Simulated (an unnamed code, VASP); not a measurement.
## One calculation of Ir3S, two programs

```xyz
4
Lattice="2.7368 0.0000 0.0000 -1.3684 2.3701 0.0000 0.0000 0.0000 19.8426" Properties=species:S:1:pos:R:3 pbc="T T T"
Ir    1.3684    0.7900    4.0000
Ir    0.0000    1.5801    6.1713
Ir    0.0000    0.0000    8.3426
S     1.3684    0.7900   10.2258
```

Alike in both runs: functional PBE; k mesh 12 × 12 × 1; occupations gaussian, width 0.1 eV; no spin polarisation.

The unnamed code relaxed the structure, and its values are those at the end. VASP's run is a single point on that final structure, the one shown.

```csv
,VASP,unnamed code
version,VASP 6.6.1,unnamed code
potentials or method,"VASP PAW PBE potentials, release 64 (Ir, S)","scalar-relativistic, plane waves, PAW"
plane-wave cutoff (eV),520,420
valence electrons in the cell,33,57
```

|  | VASP | unnamed code | unnamed code less VASP |
| --- | --- | --- | --- |
| gap on the k mesh at the Fermi level (eV) | none | none | - |
| rms of the force components (eV/Å) | 0.328 | 0.320 | -0.0083 |

A gap of «none» marks a metal or a gap that the smearing closes. The functional is the same, so the differences come from potentials, cutoffs and numerics. The two sets of potentials don't hold the same shells in valence. The unnamed code warned: «xc_potential_rough_in_thin_density».

The runs have no spin-orbit coupling, so splittings on Ir are missing.

Time and hardware:

- unnamed code: 9.8 s of wall time on 1 thread of an AMD EPYC 9R45 (Zen 5), started by `dft run input.yaml --threads 1 --pin off --max-ram 3072MiB --backend cpu --events-out ev --progress --plain --runs-dir out`.

Each time is that of a single run on a host shared with other jobs, which can slow it. The unnamed code's time covers its whole relaxation, of 4 steps. The unnamed code was a development build.
